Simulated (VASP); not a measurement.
# A slab model of a single sheet of Al2ZnS4, part 2 of 3

Aim: model a single sheet of Al2ZnS4 by a slab and find how far its highest filled level lies below the vacuum.

VASP 6.6.1; PBEsol; plane waves and PAW (S, Al, Zn).

So far. Step 2 (Surface relaxation): The run ended after 12 ionic steps, 0.035 eV below its first step, once the forces on the free atoms met EDIFFG = -0.03.

### 3. Vacuum level and density of states

A static run writes the electrostatic potential without exchange and correlation (LVHAR), which is flat in the vacuum and gives the level to count from. The dipole correction cancels the field that unlike faces would set up across the vacuum.

INCAR

```
SYSTEM = Al2ZnS4
PREC = Normal
ENCUT = 300
EDIFF = 1E-06
NELM = 120
ISMEAR = 0
SIGMA = 0.05
LREAL = .FALSE.
ALGO = Fast
GGA = PS
NBANDS = 39
LORBIT = 11
LWAVE = .FALSE.
LCHARG = .TRUE.
IDIPOL = 3
LDIPOL = .TRUE.
DIPOL = 0.5 0.5 0.5
LVHAR = .TRUE.
LVACPOTAV = .TRUE.
LELF = .TRUE.
NEDOS = 1500
```

POSCAR

```
Al2ZnS4
1.0
    3.6848735720      0.0000000000      0.0000000000
   -1.8424367860      3.1911941230      0.0000000000
    0.0000000000      0.0000000000     23.9971466328
S Al Zn
4 2 1
Direct
    0.0000000000      0.0000000000      0.6877466542
    0.6666666670      0.3333333330      0.5570276422
    0.0000000000      0.0000000000      0.4518161243
    0.6666666670      0.3333333330      0.3157566458
    0.6666666670      0.3333333330      0.6488249233
    0.3333333330      0.6666666670      0.4974146759
    0.0000000000      0.0000000000      0.3401673162
```

KPOINTS

```
Automatic mesh
0
Gamma
9 9 1
0 0 0
```

KPOINTS_OPT

```
Line mode
14
Line-mode
Reciprocal
  0.00000000   0.00000000   0.00000000 GAMMA
  0.50000000   0.00000000   0.00000000 M

  0.50000000   0.00000000   0.00000000 M
  0.33333333   0.33333333   0.00000000 K

  0.33333333   0.33333333   0.00000000 K
  0.00000000   0.00000000   0.00000000 GAMMA
```

PAW data sets: S, Al and Zn (PBE family, release 64).

Launch:

```
$ mpirun -np 4 vasp_std
```

Output:

```text
[banner, memory and clock lines left out]
running    4 mpi-ranks, on    1 nodes
 distrk:  each k-point on    4 cores,    1 groups
 distr:  one band on    1 cores,    4 groups

 POSCAR found type information on POSCAR S AlZn
 POSCAR found :  3 types and       7 ions
 [... a notice as in an earlier step ...]

 LDA part: xc-table for (Slater+PW92), standard interpolation
|                                                                             |
|           W    W    AA    RRRRR   N    N  II  N    N   GGGG   !!!           |
|           W    W   A  A   R    R  NN   N  II  NN   N  G    G  !!!           |
|           W    W  A    A  R    R  N N  N  II  N N  N  G       !!!           |
|           W WW W  AAAAAA  RRRRR   N  N N  II  N  N N  G  GGG   !            |
|           WW  WW  A    A  R   R   N   NN  II  N   NN  G    G                |
|           W    W  A    A  R    R  N    N  II  N    N   GGGG   !!!           |
|                                                                             |
|     The number of bands has been changed from the values supplied in        |
|     The orbitals not found in the WAVECAR file will be initialized with     |
|     random numbers, which is usually adequate. For correlated               |
|     calculations, however, you should redo the groundstate calculation.     |
|     I found NBANDS = 39. Now, NBANDS = 40.                                  |
|                                                                             |

 POSCAR, INCAR and KPOINTS ok, starting setup
 FFT: planning ... GRIDC
 FFT: planning ... GRID_SOFT
 FFT: planning ... GRID
 WAVECAR not read
 entering main loop
       N       E                     dE             d eps       ncg     rms          rms(c)
DAV:   1     0.188810071627E+03    0.18881E+03   -0.12197E+04  1016   0.568E+02
DAV:   2    -0.115200046010E+02   -0.20033E+03   -0.19001E+03  1184   0.163E+02
DAV:   3    -0.343931109774E+02   -0.22873E+02   -0.22624E+02  1192   0.583E+01
DAV:   4    -0.350567275819E+02   -0.66362E+00   -0.66278E+00  1192   0.107E+01
DAV:   5    -0.350755853360E+02   -0.18858E-01   -0.18856E-01  1336   0.170E+00    0.125E+01
RMM:   6    -0.335351947290E+02    0.15404E+01   -0.20969E+00  1243   0.588E+00    0.946E+00
RMM:   7    -0.335046887880E+02    0.30506E-01   -0.93697E-01  1157   0.381E+00    0.266E+00
RMM:   8    -0.335837424426E+02   -0.79054E-01   -0.17393E-01  1325   0.173E+00    0.264E+00
RMM:   9    -0.334337601308E+02    0.14998E+00   -0.34357E-02  1187   0.843E-01    0.773E-01
RMM:  10    -0.334209652430E+02    0.12795E-01   -0.24491E-02  1219   0.608E-01    0.506E-01
RMM:  11    -0.334145718931E+02    0.63933E-02   -0.30201E-03  1297   0.269E-01    0.200E-01
RMM:  12    -0.334151628675E+02   -0.59097E-03   -0.79993E-04  1343   0.119E-01    0.267E-01
RMM:  13    -0.334138419252E+02    0.13209E-02   -0.28830E-04  1308   0.865E-02    0.683E-02
RMM:  14    -0.334138710661E+02   -0.29141E-04   -0.10092E-04  1327   0.399E-02    0.711E-02
RMM:  15    -0.334138121994E+02    0.58867E-04   -0.17642E-05  1365   0.182E-02    0.185E-02
RMM:  16    -0.334138244408E+02   -0.12241E-04   -0.99841E-06  1254   0.110E-02    0.186E-02
RMM:  17    -0.334138347475E+02   -0.10307E-04   -0.37214E-06  1229   0.755E-03    0.593E-03
RMM:  18    -0.334138698797E+02   -0.35132E-04   -0.39348E-06  1177   0.596E-03    0.741E-03
RMM:  19    -0.334138983740E+02   -0.28494E-04   -0.24763E-06  1157   0.414E-03    0.497E-03
RMM:  20    -0.334139109522E+02   -0.12578E-04   -0.67671E-07  1091   0.237E-03    0.431E-03
RMM:  21    -0.334139222548E+02   -0.11303E-04   -0.28655E-07  1079   0.162E-03    0.346E-03
RMM:  22    -0.334139267915E+02   -0.45368E-05   -0.99003E-08   970   0.108E-03    0.101E-03
RMM:  23    -0.334139291633E+02   -0.23718E-05   -0.34107E-08   846   0.762E-04    0.778E-04
RMM:  24    -0.334139301709E+02   -0.10076E-05   -0.11772E-08   797   0.706E-04    0.105E-03
RMM:  25    -0.334139307074E+02   -0.53647E-06   -0.95142E-09   741   0.633E-04
|                                                                             |
|           W    W    AA    RRRRR   N    N  II  N    N   GGGG   !!!           |
|           W    W   A  A   R    R  NN   N  II  NN   N  G    G  !!!           |
|           W    W  A    A  R    R  N N  N  II  N N  N  G       !!!           |
|           W WW W  AAAAAA  RRRRR   N  N N  II  N  N N  G  GGG   !            |
|           WW  WW  A    A  R   R   N   NN  II  N   NN  G    G                |
|           W    W  A    A  R    R  N    N  II  N    N   GGGG   !!!           |
|                                                                             |
|     Did not find any points to average over, which means that no vacuum     |
|     field-free region was found. Please increase the size of  your cell     |
|     in the dimension of the dipole correction to obtain accurate            |
|     workfunction values.                                                    |
|                                                                             |

   1 F= -.33413931E+02 E0= -.33412084E+02  d E =-.369408E-02
 Start KPOINTS_OPT (optional k-point list driver)
k-point batch [1-12\42]
       N       E                     dE             ncg
DAV:   1    -0.450130373607E+03   -0.48671E+04      992
DAV:   2    -0.287144584451E+04   -0.24213E+04     1144
DAV:   3    -0.316811821965E+04   -0.29667E+03     1208
DAV:   4    -0.317717671337E+04   -0.90585E+01     1248
DAV:   5    -0.317739344164E+04   -0.21673E+00     1320
DAV:   6    -0.317740050317E+04   -0.70615E-02     1336
DAV:   7    -0.317740075638E+04   -0.25322E-03     1408
DAV:   8    -0.317740076307E+04   -0.66836E-05     1192
DAV:   9    -0.317740076320E+04   -0.13059E-06      808
[...]
k-point batch [37-42\42]
       N       E                     dE             ncg
DAV:   1     0.473301942582E+04   -0.78823E+03      488
DAV:   2     0.348475472234E+04   -0.12483E+04      600
DAV:   3     0.333387903925E+04   -0.15088E+03      616
DAV:   4     0.332948103446E+04   -0.43980E+01      632
DAV:   5     0.332938421115E+04   -0.96823E-01      640
DAV:   6     0.332938107772E+04   -0.31334E-02      664
DAV:   7     0.332938098001E+04   -0.97704E-04      688
DAV:   8     0.332938097931E+04   -0.70716E-06      608
```

Wall time 40 s (4 MPI ranks of Intel Xeon Platinum 8175M at 2.50GHz (Skylake/Cascade Lake), shared host); peak memory 0.62 GiB.

From OUTCAR (step 3):

```text
The static configuration has the point symmetry C_3v.

 Found     12 irreducible k-points:

   k-points           NKPTS =     12   k-points in BZ     NKDIM =     12   number of bands    NBANDS=     40

   NELECT =      42.0000    total number of electrons

 dipolmoment           0.000000      0.000000     -0.215423 electrons x Angstroem

 E-fermi :   0.0390

 k-point     1 :       0.0000    0.0000    0.0000
  band No.  band energies     occupation
    ...
     15      -3.0355      2.00000
     16      -3.0355      2.00000
     17      -2.5696      2.00000
     18      -2.5695      2.00000
     19      -1.3408      2.00000
     20       0.1833      0.00004
     21       0.2365      0.00000
     22       0.2366      0.00000
     23       1.5492      0.00000
     24       2.0328      0.00000
    ...

 k-point     2 :       0.1111    0.0000    0.0000
  band No.  band energies     occupation
    ...
     17      -2.9841      2.00000
     18      -2.4906      2.00000
     19      -1.2283      2.00000
     20      -0.5415      2.00000
     21       0.0145      1.51137
     22       0.7519      0.00000
     23       1.9421      0.00000
     24       2.2329      0.00000
     25       2.6997      0.00000
     26       3.0411      0.00000
    ...

  Total       -1.9759614     -1.9759614     -0.3607984      0.0000000      0.0000000      0.0000000
  in kB      -11.2189862    -11.2189862     -2.0485178      0.0000000      0.0000000      0.0000000
  external PRESSURE =      -8.1621634 kB  Pullay stress =       0.0000000 kB

 POSITION                                       TOTAL-FORCE (eV/Angst)
 -----------------------------------------------------------------------------------
      0.00000      0.00000     16.50396         0.000000      0.000000     -0.006213
      1.84244      1.06373     13.36707         0.000000      0.000000      0.007580
      0.00000      0.00000     10.84230         0.000000      0.000000     -0.000049
      1.84244      1.06373      7.57726         0.000000      0.000000      0.006944
      1.84244      1.06373     15.56995        -0.000000     -0.000000     -0.007596
     -0.00000      2.12746     11.93653         0.000000      0.000000     -0.011860
      0.00000      0.00000      8.16304        -0.000000      0.000000      0.011194
 -----------------------------------------------------------------------------------
    total drift:                               -0.000026     -0.000016     -0.000029

  FREE ENERGIE OF THE ION-ELECTRON SYSTEM (eV)
  ---------------------------------------------------
  free  energy   TOTEN  =       -33.4139307074 eV

  energy  without entropy=      -33.4102366234  energy(sigma->0) =      -33.41208367

 vacuum level on the upper side and lower side of the slab         3.287         6.602

 total charge
# of ion       s       p       d       tot
------------------------------------------
    1        1.323   2.430   0.000   3.753
    2        1.325   2.435   0.000   3.760
    3        1.329   2.402   0.000   3.731
    4        1.320   2.421   0.000   3.741
    5        0.378   0.366   0.000   0.744
    6        0.344   0.317   0.000   0.661
    7        0.580   0.542   9.789  10.912
--------------------------------------------------
tot          6.600  10.914   9.789  27.303

[... 6 parts as in an earlier step ...]

[... 6 further parts left out ...]
```

Numbers from this step:

```yaml
electronic_cycles: 25
fermi_energy: 0.039 eV
dos_at_the_fermi_level: 3.059 states/eV/cell
dipole_moment: 0, 0, -0.2154 e·Å
vacuum_levels: 3.287, 6.602 eV
work_functions_of_the_upper_and_lower_face: 3.248, 6.563 eV
```

The electronic bands at the labelled points (eV, zero at the Fermi level; # counts the bands kept):

```
          point    #14    #15    #16    #17    #18   #19   #20   #21
              Γ  -2.61  -1.38   0.14   0.20   0.20  1.51  1.99  2.67
0.46 of the way  -2.57  -2.06  -1.10  -0.57   0.82  1.51  2.32  3.32
              M  -3.04  -2.82  -1.37  -0.84  -0.05  0.54  1.46  2.94
0.46 of the way  -3.49  -2.74  -2.16  -0.71   0.66  1.51  1.88  3.05
              K  -3.96  -3.16  -2.53  -0.62   0.79  2.19  3.22  3.32
0.46 of the way  -3.28  -2.54  -1.51  -0.90   1.42  2.06  2.24  2.65
              Γ  -2.61  -1.38   0.14   0.20   0.20  1.51  1.99  2.67
```

Of the projections kept (S, Al, Zn), the largest for each band there; the rest of the weight can lie on other orbitals:

```
point     #14     #15     #16     #17      #18      #19      #20      #21
    Γ  S 0.91  S 0.77  S 0.59  S 0.67   S 0.67   S 0.55  Al 0.55  Al 0.91
    M  S 0.81  S 0.98  S 0.66  S 0.81  Al 0.54  Al 0.61   S 0.56  Al 0.49
    K  S 0.87  S 0.60  S 0.85  S 0.85  Al 0.52   S 0.52   S 0.65   S 0.48
    Γ  S 0.91  S 0.77  S 0.59  S 0.67   S 0.67   S 0.55  Al 0.55  Al 0.91
```

The density of states has structure finer than the step of the table below, so its rows give means over 1 eV, whole bins alone (the curve runs from -12.0 to 7.93 eV). Peaks (eV: height): total -6.3: 18.4, -5.9: 22.7, -5.4: 10.7, 5.6: 10.8; S s -11.8: 2.85, 4.3: 0.391; S p -6.4: 3.08, -5.4: 3.59, -2.8: 4.32, -2.6: 3.36; Al s -8.4: 0.705, -7.6: 0.643, 1.7: 0.617, 2.0: 0.715; Al p 3.0: 0.814, 3.2: 0.623, 3.6: 0.708, 5.6: 0.708.

Means over bins of 0.076 eV. Density of states against energy, zero at the Fermi level; means over each step; 7 of 8 lines; values in states/eV/cell:

```
energy (eV)  total      S s     S p     Al s     Al p     Zn s     Zn p
        -10      0        0       0        0        0        0        0
         -9  0.332  0.00393  0.0901   0.0488  0.00532   1.8e-5   1.1e-6
         -8   2.24   0.0848   0.600    0.306   0.0320  0.00137  0.00106
         -7   2.14   0.0381   0.475    0.106   0.0501   0.0117  0.00367
         -6   12.1   0.0844    1.40   0.0584    0.160   0.0835   0.0260
         -5   4.79   0.0710    1.76   0.0519    0.178    0.107   0.0141
         -4   3.94   0.0569    1.60   0.0154    0.114    0.158   0.0277
         -3   4.10   0.0349    1.89   0.0138   0.0582   0.0469    0.112
         -2   1.14   0.0138   0.448  0.00271  0.00416   0.0406    0.111
         -1   2.95   0.0352    1.28  0.00947  0.00730   0.0430    0.155
          0  0.813   0.0207   0.198   0.0354   0.0311  0.00113   0.0355
          1   2.35   0.0860   0.287    0.265    0.109   3.2e-4  0.00153
          2   2.90    0.120   0.477    0.361    0.110  0.00129  0.00471
          3   3.05   0.0826   0.205   0.0628    0.302  0.00974  0.00990
          4   4.83    0.162   0.448   0.0562    0.382    0.125   0.0774
          5   5.24   0.0846   0.508   0.0412    0.270    0.183    0.128
          6   6.28    0.106   0.572   0.0521    0.335   0.0894    0.146
          7   5.76   0.0550   0.541   0.0301    0.189   0.0811    0.154
```

The planar average of the electrostatic potential oscillates, so the rows of the table below give means over windows of 1 Å about each position, cut where the curve ends. Its maxima inside the range that stand out by 2 % of the span (Å: eV): 1.2: 6.57, 9.4: 3.76, 11.4: -9.55, 12.7: -4.99, 14.3: 0.508. Its minima: 7.7: -12.0, 10.9: -11.8, 11.9: -11.3, 13.3: -11.0, 16.3: -14.5.

Zero at the Fermi level. The planar average of the electrostatic potential by height; means over each step:

height (Å), planar average of the electrostatic potential (eV) and a bar from the least value:
```
        0        6.0 #############################
        1        6.6 ##############################
        2        6.6 ##############################
        3        6.6 ##############################
        4        6.6 ##############################
        5        6.5 ##############################
        6        6.1 #############################
        7       -2.0 #################
        8       -7.4 #########
        9        1.9 #######################
       10        0.5 #####################
       11      -10.4 #####
       12       -9.6 ######
       13       -8.2 ########
       14       -3.3 ###############
       15       -5.3 #############
       16      -13.7 
       17       -6.0 ###########
       18        2.7 ########################
       19        3.2 #########################
       20        3.2 #########################
       21        3.3 #########################
       22        3.3 #########################
       23        3.3 #########################
```

Density of states in the PAW spheres, an atom over height of the layer and energy from the Fermi level.

Ten even steps from '_' (0.00 states/eV) to '@' (1.61 states/eV), each cell a mean:
```
______________
______________
..____________
______________
##--__________
@@::__________
**::..________
++::__________
::..__________
--::__________
::..__________
____..________
----**__--____
....**__==____
__..++__==____
____--__--____
....==__==__..
....--__--____
__..::__--__::
..----__==__--
__::::__::__--
..::::__..__##
```
Columns: height of the layer (Å) from 7.6 to 16.5 (not evenly spaced); rows upwards: energy from the Fermi level (eV) from -4.9 to 0.5.

ELF in the ca plane at fractional y = 0.000, with atoms of S and Zn within 0.2 Å of it. It is the smooth field of the valence electrons, not physical close to the nuclei.

Ten even steps from '0' (0.00) to '9' (0.88), each cell a mean:
```
00000000000000110001210011499768851000000379
00000000000000000012221121389999841112100269
00000000000000011234443221147899732455421258
00000000000000002356776531013455435898753235
00000000000000122467777631000122237999864223
00000000000000212467776531001344336899764234
00000000000000101245554321136788633577532247
00000000000000000012222221279999841233210268
00000000000000000011210011499878851000000379
00000000000000220001200011499637851000000378
```
Columns run along c (16.0 Å, from fractional 0.00 to 0.67 of the cell), rows up along a (3.7 Å). Atoms in or near the plane, at fractional coordinates: S at (0.45, 0.00), Zn at (0.34, 0.00).

Electrostatic potential energy in the ca plane at fractional y = 0.000, with atoms of S and Zn within 0.2 Å of it. With pseudopotentials it is smooth inside the atoms' cores, unlike the true potential.

Ten even steps from '0' (-67 eV) to '9' (7 eV), each cell a mean:
```
99999999999878878984001689999999987100389999
99999999999877788997435899999999998633789999
99999999999988899999888889999999988888899999
99999999999999999999998888888999888889999999
99999999999989999999998888888899888889999999
99999999999999999999998888888999888889999999
99999999999999999999988888999999888888999999
99999999999988889998767899999999988766899999
99999999999877778986102799999999997300589999
99999999999888878983000689999999986000289999
```
Columns run along c (16.0 Å, from fractional 0.14 to 0.81 of the cell; values clipped at the 3rd and 97th percentile), rows up along a (3.7 Å). Atoms in or near the plane, at fractional coordinates: S at (0.69, 0.00), S at (0.45, 0.00), Zn at (0.34, 0.00).

Valence density in the ca plane at fractional y = 0.000, with atoms of S and Zn within 0.2 Å of it. It is the smooth field of the valence electrons, not physical close to the nuclei.

Values in units of 1e0 e/Å³, 6 rows by 16 columns, each cell a mean:
```
0.0 0.0 0.0 0.0 0.0 0.0 0.0 1.5 6.0 0.3 0.8 0.8 0.1 0.0 0.0 0.4
0.0 0.0 0.0 0.0 0.0 0.0 0.0 0.3 0.4 0.1 0.4 0.4 0.2 0.2 0.1 0.2
0.0 0.0 0.0 0.0 0.0 0.0 0.1 0.3 0.2 0.0 0.1 0.2 0.2 0.4 0.2 0.1
0.0 0.0 0.0 0.0 0.0 0.0 0.1 0.3 0.2 0.0 0.1 0.2 0.2 0.3 0.1 0.1
0.0 0.0 0.0 0.0 0.0 0.0 0.0 0.4 0.9 0.1 0.6 0.6 0.1 0.1 0.1 0.3
0.0 0.0 0.0 0.0 0.0 0.0 0.0 2.4 9.3 0.3 0.8 0.8 0.1 0.0 0.0 0.4
```
Columns run along c (16.0 Å, from fractional 0.00 to 0.67 of the cell), rows up along a (3.7 Å). Atoms in or near the plane, at fractional coordinates: S at (0.45, 0.00), Zn at (0.34, 0.00).

The map of layer states is cut here 0.5 eV above the Fermi level, so it leaves out the states above that, and it starts at -5 eV, leaving out a taller peak below that would set the scale.

The vacuum level lies 3.25 eV above the Fermi level at the upper face; the two faces differ by 3.32 eV, the step that the slab's dipole of -0.215 e·Å makes.

VASP counts the dipole in electrons times Å, so a positive number points the physical dipole along −c.

The program found no field-free point at its default tolerance, but its printed level agrees with the flat part of the planar average.

On this mesh the fine structure of the density of states is sampling noise, and high empty states may be cut by the number of bands.

### 4. Derived quantities

This step: slab, PBEsol; plane waves and PAW (VASP 6.6.1).

Derived from the runs above.

(Part 2 of 3 ends here.)

[Lines on the potential files, build, host, timing and source positions are cut from VASP's logs without a mark.]

[Logs are printed without paths, hosts, clocks, repeated set-up lines and the standing remarks that a program may print on its own settings, such as how far it seeks lower states.]

[Hosts, paths, dates, database ids (printed as entryN), source tags and the programs' standing remarks are cut or masked in the printed files.]

[In band tables of VASP the shares of atoms and orbitals are scaled to a sum of 1 inside the atoms' spheres.]

[Runs that stopped without an error message from VASP are left out.]
